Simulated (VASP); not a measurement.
# Ca3SbP (P4/mmm) in VASP: further runs, part 2 of 2

VASP 6.6.1. Earlier steps stand in the parts before.

## (3) Single point, PBEsol (strain +0.000 along x and y, -0.080 along z, atoms carried along)

The input, INCAR:

```
SYSTEM = Ca3SbP
ALGO     = Fast           ! electronic algorithm
EDIFF    = 1E-7           ! SCF threshold, eV
ENCUT    = 520            ! plane-wave cutoff, eV
GGA      = PS             ! functional
ISIF     = 2              ! what is computed and relaxed
ISMEAR   = 0              ! smearing method
LASPH    = .True.         ! aspherical terms in the spheres
LCHARG   = .False.        ! write CHGCAR
LREAL    = .False.        ! projectors in reciprocal space
LWAVE    = .False.        ! write WAVECAR
NBANDS   = 28             ! bands
NELM     = 100            ! most SCF steps
PREC     = Accurate       ! precision mode
SIGMA    = 0.05           ! smearing width, eV
```

The input, KPOINTS:

```
k-points
0
Gamma
  6 6 6
  0 0 0
```

The input, POSCAR:

```
Ca3SbP
1.0
    5.3824437700      0.0000000000      0.0000000000
    0.0000000000      5.3824437700      0.0000000000
    0.0000000000      0.0000000000      4.9518482684
Ca Sb P
3 1 1
Direct
    0.0000000000      0.5000000000      0.5000000000
    0.5000000000      0.0000000000      0.5000000000
    0.5000000000      0.5000000000      0.0000000000
    0.0000000000      0.0000000000      0.0000000000
    0.5000000000      0.5000000000      0.5000000000
```

Potentials or basis: VASP PAW PBE potentials, release 64 (Ca_sv, Sb, P).

Run with:

```
cat potpaw_PBE.64/Ca_sv/POTCAR potpaw_PBE.64/Sb/POTCAR potpaw_PBE.64/P/POTCAR > POTCAR
mpirun -np 1 vasp_std > vasp.out
```

OUTCAR:

```text
SYSTEM = Ca3SbP
   EDIFF = 1E-7
   ENCUT = 520
   GGA = PS
   ISIF = 2
   ISMEAR = 0
   LASPH = .True.
   LREAL = .False.
   NELM = 100
   PREC = Accurate

 ion  position               nearest neighbor table
   1  0.000  0.500  0.500-   5 2.69   5 2.69
   2  0.500  0.000  0.500-   5 2.69   5 2.69
   3  0.500  0.500  0.000-   5 2.48   5 2.48
   4  0.000  0.000  0.000-
   5  0.500  0.500  0.500-   3 2.48   3 2.48   1 2.69   2 2.69   2 2.69   1 2.69

  LATTYP: Found a simple tetragonal cell.
 ALAT       =     5.3824437700
 C/A-ratio  =     0.9200000000

  Lattice vectors:

 A1 = (   5.3824437700,   0.0000000000,   0.0000000000)
 A2 = (   0.0000000000,   5.3824437700,   0.0000000000)
 A3 = (   0.0000000000,   0.0000000000,   4.9518482684)

Analysis of symmetry for initial positions (statically):
=====================================================================
 Subroutine PRICEL returns:
 Original cell was already a primitive cell.

[... 174 lines left out ...]

  energy without entropy =      -21.36826816  energy(sigma->0) =      -21.36832782

 E-fermi :   4.1741     XC(G=0):  -9.0058

 val. band max:        4.1297938519   @ k =   0.0000   0.0000   0.0000
 cond. band min:       4.2183173196   @ k =   0.0000   0.0000   0.0000
 fundamental gap:      0.0885234677
 Fermi energy:         4.1740545931

 k-point     1 :       0.0000    0.0000    0.0000
  band No.  band energies     occupation
      1     -36.9766      2.00000
      2     -36.9601      2.00000
      3     -36.6052      2.00000
      4     -18.1660      2.00000
      5     -18.1503      2.00000
      6     -18.1503      2.00000
[... 733 lines left out ...]
     27       7.5653      0.00000
     28       8.0337      0.00000

 [... further k-points ...]

------------------------ aborting loop because EDIFF is reached ----------------------------------------

  FORCE on cell =-STRESS in cart. coord.  units (eV):
  Direction    XX          YY          ZZ          XY          YZ          ZX
  --------------------------------------------------------------------------------------
  -------------------------------------------------------------------------------------
  Total       -0.7283281     -0.7283281      9.1740342      0.0000000      0.0000000      0.0000000
  in kB       -8.1341334     -8.1341334    102.4577004      0.0000000      0.0000000      0.0000000
  external PRESSURE =      28.7298112 kB  Pullay stress =       0.0000000 kB

 VOLUME and BASIS-vectors are now :
 -----------------------------------------------------------------------------
  energy-cutoff  :      520.00
  volume of cell :      143.46
      direct lattice vectors                 reciprocal lattice vectors
     5.382443770  0.000000000  0.000000000     0.185789214  0.000000000  0.000000000
     0.000000000  5.382443770  0.000000000     0.000000000  0.185789214  0.000000000
     0.000000000  0.000000000  4.951848268     0.000000000  0.000000000  0.201944798

 POSITION                                       TOTAL-FORCE (eV/Angst)
 -----------------------------------------------------------------------------------
      0.00000      2.69122      2.47592         0.000000      0.000000      0.000000
      2.69122      0.00000      2.47592         0.000000      0.000000      0.000000
      2.69122      2.69122      0.00000         0.000000      0.000000      0.000000
      0.00000      0.00000      0.00000         0.000000      0.000000      0.000000
      2.69122      2.69122      2.47592         0.000000      0.000000      0.000000
 -----------------------------------------------------------------------------------
    total drift:                               -0.000000     -0.000000     -0.000000

  FREE ENERGIE OF THE ION-ELECTRON SYSTEM (eV)
  ---------------------------------------------------
  free  energy   TOTEN  =       -21.3683874785 eV

  energy  without entropy=      -21.3682681634  energy(sigma->0) =      -21.36832782
```

Run time: 6 min. Hardware: 1 thread of Intel Xeon Platinum 8259CL at 2.50GHz (Skylake/Cascade Lake), shared host; peak memory 0.34 GiB.

What came out:

```yaml
Free_energy: -21.3684 eV
Pressure: 2.9 GPa
Band_gap_on_the_k_mesh: 0.09 eV, direct
```

Levels at points of the mesh, in eV from the valence-band top:
| k point | band 17 | band 18 | band 19 | band 20 | band 21 | band 22 | band 23 | band 24 |
| --- | --- | --- | --- | --- | --- | --- | --- | --- |
| (0.00, 0.00, 0.00) | -1.64 | -0.34 | -0.34 | 0.00 | 0.09 | 0.19 | 0.56 | 0.65 |
| (0.50, 0.00, 0.00) | -2.10 | -1.53 | -1.51 | -1.09 | 0.91 | 1.07 | 1.79 | 2.19 |
| (0.50, 0.50, 0.00) | -1.72 | -1.62 | -1.62 | -1.11 | 1.43 | 1.58 | 1.58 | 2.24 |
| (0.00, 0.00, 0.50) | -2.24 | -2.24 | -1.51 | -1.51 | 1.03 | 1.18 | 1.27 | 2.36 |
| (0.50, 0.00, 0.50) | -2.40 | -1.77 | -1.72 | -1.45 | 1.34 | 1.45 | 1.68 | 1.80 |
| (0.50, 0.50, 0.50) | -3.60 | -2.16 | -2.06 | -2.06 | 1.36 | 1.83 | 1.83 | 2.44 |

Caveat: the PAW data sets were made with another functional, which shifts forces and pressure a little; spin-orbit coupling is left out, which moves the levels of the heavy elements.

## (4) Single point, PBEsol (strain -0.040 along x and y, -0.080 along z, atoms carried along)

The input, INCAR:

```
SYSTEM = Ca3SbP
PREC = Accurate
ENCUT = 520
EDIFF = 1E-7
ISMEAR = 0
SIGMA = 0.05
LREAL = .FALSE.
LASPH = .TRUE.
NELM = 100
ALGO = Fast
ISIF = 2
LWAVE = .FALSE.
LCHARG = .FALSE.
GGA = PS
NBANDS = 28
```

The input, KPOINTS:

```
regular mesh
0
G
  6 6 6
  0 0 0
```

POSCAR, as its differences from that of step 3:

```diff
@@ -2,4 +2,4 @@
 1.0
-    5.3824437700      0.0000000000      0.0000000000
-    0.0000000000      5.3824437700      0.0000000000
+    5.1671460192      0.0000000000      0.0000000000
+    0.0000000000      5.1671460192      0.0000000000
     0.0000000000      0.0000000000      4.9518482684
```

Run with:

```
cat potpaw_PBE.64/Ca_sv/POTCAR potpaw_PBE.64/Sb/POTCAR potpaw_PBE.64/P/POTCAR > POTCAR
mpirun -np 1 vasp_std > vasp.out
```

Wall time 5.9 min (1 thread of Intel Xeon Platinum 8259CL at 2.50GHz (Skylake/Cascade Lake), shared host); peak memory 0.33 GiB.

It converged, with:

* Free energy: -21.2367 eV
* Pressure: 7.2 GPa
* Band gap on the k mesh: 0.13 eV, direct

Stress tensor (GPa, compression positive):
```
 4.93  0.00  0.00
 0.00  4.93  0.00
 0.00  0.00 11.76
```

Levels at points of the mesh, in eV from the valence-band top:
| k point | band 18 | band 19 | band 20 | band 21 | band 22 | band 23 |
| --- | --- | --- | --- | --- | --- | --- |
| (0.00, 0.00, 0.00) | -0.19 | -0.19 | 0.00 | 0.13 | 0.27 | 0.50 |
| (0.50, 0.00, 0.00) | -1.64 | -1.57 | -1.34 | 0.85 | 1.15 | 1.87 |
| (0.50, 0.50, 0.00) | -1.76 | -1.76 | -1.35 | 1.54 | 1.54 | 1.68 |
| (0.00, 0.00, 0.50) | -2.06 | -1.56 | -1.56 | 0.93 | 1.19 | 1.61 |
| (0.50, 0.00, 0.50) | -1.84 | -1.81 | -1.53 | 1.43 | 1.48 | 1.84 |
| (0.50, 0.50, 0.50) | -2.24 | -2.18 | -2.18 | 1.61 | 1.89 | 1.89 |

Caveat: the PAW data sets were made with another functional, which shifts forces and pressure a little; spin-orbit coupling is left out, which moves the levels of the heavy elements. A k mesh can miss the band edges.

## (5) Overview

```csv
cell,gap on the mesh (eV),pressure (GPa)
"strain -0.080 along x and y, +0.040 along z, atoms carried along",none,6.0
"strain +0.000 along x and y, -0.080 along z, atoms carried along",0.09,2.9
"strain -0.040 along x and y, -0.080 along z, atoms carried along",0.13,7.2
```

Alike in all rows: task single point; level PBEsol; potentials or basis VASP PAW PBE potentials, release 64 (Ca_sv, Sb, P); no spin polarisation; k mesh 6 × 6 × 6; cutoff (eV) 520; smearing gaussian 0.05 eV.

Caveats: the PAW data sets were made with another functional, which shifts forces and pressure a little; spin-orbit coupling is left out, which moves the levels of the heavy elements (some runs).

Total energies depend on the potentials used, so only differences within one code and one set of settings carry meaning.
